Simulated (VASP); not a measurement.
# LaCo2P2: input slips in a magnetic run and what they do, part 2 of 2

Some runs on the magnet LaCo2P2 get a fault in the input on purpose. Which of them show, and how? The starting structure is a computed structure from the Materials Project. The reference starts from ferromagnetic moments.

VASP 6.6.1.

Results so far: reference 0.49 μB on Co; starting moments of zero 0.00 μB on Co.

### 4. Run with a list of starting moments that is one short

Level of this step: PBEsol, spin-polarised from a ferromagnetic start; plane waves and PAW (La, Co, P) (VASP).

A slip made on purpose: a list of starting moments that is one short. Against step 2 the input has MAGMOM = 1 1 1 1 (also changed: NELM).

Contents of INCAR:

```
SYSTEM = LaCo2P2
PREC = Accurate
ENCUT = 400
EDIFF = 1E-07
NELM = 60
ISMEAR = 1
SIGMA = 0.15
LREAL = .FALSE.
ALGO = Normal
GGA = PS
NBANDS = 31
ISPIN = 2
MAGMOM = 1 1 1 1
LASPH = .TRUE.
LMAXMIX = 6
AMIX = 0.2
BMIX = 1E-04
AMIX_MAG = 0.8
BMIX_MAG = 1E-04
LORBIT = 11
LWAVE = .FALSE.
LCHARG = .FALSE.
KPAR = 8
```

Contents of POSCAR:

```
LaCo2P2
1.0
   -1.9001893235      1.9001893235      5.5070500327
    1.9001893235     -1.9001893235      5.5070500327
    1.9001893235      1.9001893235     -5.5070500327
La Co P
1 2 2
Direct
    0.0000000000      0.0000000000      0.0000000000
    0.2500000000      0.7500000000      0.5000000000
    0.7500000000      0.2500000000      0.5000000000
    0.6496509100      0.6496509100      0.0000000000
    0.3503490900      0.3503490900      0.0000000000
```

Contents of KPOINTS:

```
Automatic mesh
0
Gamma
12 12 12
0 0 0
```

Potentials, in the order of the species: La, Co and P (PBE family, release 64).

Launch:

```console
$ mpirun -np 8 vasp_std
```

Log:

```text
running    8 mpi-ranks, on    1 nodes
[...]
-----------------------------------------------------------------------------
|                                                                             |
|     EEEEEEE  RRRRRR   RRRRRR   OOOOOOO  RRRRRR      ###     ###     ###     |
|     E        R     R  R     R  O     O  R     R     ###     ###     ###     |
|     E        R     R  R     R  O     O  R     R     ###     ###     ###     |
|     EEEEE    RRRRRR   RRRRRR   O     O  RRRRRR       #       #       #      |
|     E        R   R    R   R    O     O  R   R                               |
|     E        R    R   R    R   O     O  R    R      ###     ###     ###     |
|     EEEEEEE  R     R  R     R  OOOOOOO  R     R     ###     ###     ###     |
|                                                                             |
|     ERROR: You have set 4 value(s) for MAGMOM; however for                  |
|     spin-polarized calculations (ISPIN=2), MAGMOM has to be a list of       |
|     NIONS values. NIONS=5 in your calculation.                              |
|                                                                             |
|       ---->  I REFUSE TO CONTINUE WITH THIS SICK JOB ... BYE!!! <----       |
|                                                                             |
 -----------------------------------------------------------------------------

1
1
1
1
1
1
1
1
```

The job ended after 5.8 s (8 MPI ranks of Intel Xeon Platinum 8488C (Sapphire Rapids), shared host).

VASP stopped with this message: “ERROR: You have set 4 value(s) for MAGMOM; however for spin-polarized calculations (ISPIN=2), MAGMOM has to be a list of NIONS values. NIONS=5 in your calculation”.

### 5. Run with a smearing far too wide

A slip made on purpose: a smearing far too wide. Against step 2 the input has ISMEAR = -1 and SIGMA = 0.8 (also changed: NELM).

INCAR, as its differences from that of step 4:

```diff
@@ -5,4 +5,4 @@
 NELM = 60
-ISMEAR = 1
-SIGMA = 0.15
+ISMEAR = -1
+SIGMA = 0.8
 LREAL = .FALSE.
@@ -12,3 +12,3 @@
 ISPIN = 2
-MAGMOM = 1 1 1 1
+MAGMOM = 0 2.4 2.4 0 0
 LASPH = .TRUE.
```

POSCAR is that of step 4.

KPOINTS is that of step 4.

Launch:

```console
$ mpirun -np 8 vasp_std
```

Log:

```text
[... set-up lines as in an earlier step ...]
 entering main loop
       N       E                     dE             d eps       ncg     rms          rms(c)
DAV:   1     0.255164325393E+03    0.25516E+03   -0.12479E+04 21412   0.141E+03
DAV:   2    -0.949614835534E+01   -0.26466E+03   -0.24096E+03 20971   0.279E+02
DAV:   3    -0.460082762540E+02   -0.36512E+02   -0.33930E+02 24867   0.117E+02
DAV:   4    -0.489436153812E+02   -0.29353E+01   -0.28738E+01 35891   0.323E+01
[...]
DAV:  13    -0.418747815023E+02    0.79556E-02   -0.45082E-02 35050   0.116E+00    0.670E-01
DAV:  14    -0.418741097571E+02    0.67175E-03   -0.10584E-02 39785   0.710E-01    0.391E-01
DAV:  15    -0.418749468124E+02   -0.83706E-03   -0.29145E-03 34189   0.409E-01    0.214E-01
 hard stop encountered!  aborting job ...
 -----------------------------------------------------------------------------
|                                                                             |
|           W    W    AA    RRRRR   N    N  II  N    N   GGGG   !!!           |
|           W    W   A  A   R    R  NN   N  II  NN   N  G    G  !!!           |
|           W    W  A    A  R    R  N N  N  II  N N  N  G       !!!           |
|           W WW W  AAAAAA  RRRRR   N  N N  II  N  N N  G  GGG   !            |
|           WW  WW  A    A  R   R   N   NN  II  N   NN  G    G                |
|           W    W  A    A  R    R  N    N  II  N    N   GGGG   !!!           |
|                                                                             |
|     The electronic self-consistency was not achieved in the given           |
|     number of steps (NELM). The forces and other quantities evaluated       |
|     might not be reliable so examine the results carefully. If you find     |
|     spurious results, we suggest increasing NELM, if you were close to      |
|     convergence or switching to a different ALGO or adjusting the           |
|     density mixing parameters otherwise.                                    |
|                                                                             |
 -----------------------------------------------------------------------------

 soft stop encountered!  aborting job ...
   1 F= -.41874947E+02 E0= -.37907623E+02  d E =-.793465E+01  mag=    -0.0095
 deleting file STOPCAR
```

Wall time 3.9 min (8 MPI ranks); peak memory 5 GiB.

The run was stopped at its time limit.

### 6. The runs compared

```
                                         run            ended  mean size of the moment on Co (μB)  cell (μB)  gap on the mesh (eV)  core minutes
                                   reference        converged                                0.49       1.01                  none          46.8
                    starting moments of zero        converged                                 0.0        0.0                  none          47.2
a list of starting moments that is one short  stopped by VASP                                   -          -                     -         0.773
                     a smearing far too wide  cut off by time                                   -          -                     -          31.2
```

Core minutes are wall time times ranks of the run shown, on a shared host.

### 7. Outcome

| Quantity | Value |
| --- | --- |
| mean size of the moment on Co, reference | 0.49 μB |
| mean size of the moment on Co, starting moments of zero | 0.00 μB |
| run with a list of starting moments that is one short | stopped by VASP |
| run with a smearing far too wide | cut off by time |

In words: VASP stopped by itself in the run with a list of starting moments that is one short. The run with a smearing far too wide was cut off by time, so it gives no result to compare. Finished, but with signs in the output that stand out against the reference: starting moments of zero, with the Co moment changed from 0.49 to 0.00 μB and the energy by +11 meV an atom (signs: no moments, where the reference has up to 0.49 μB and a stress that differs by up to 1.0 GPa). Further runs on this material are not shown.

[Lines on the potential files, build, host, timing and source positions are cut from VASP's logs without a mark.]

[Logs are printed without paths, hosts, clocks, repeated set-up lines and the standing remarks that a program may print on its own settings, such as how far it seeks lower states.]

[Hosts, paths, dates, database ids (printed as entryN), source tags and the programs' standing remarks are cut or masked in the printed files.]
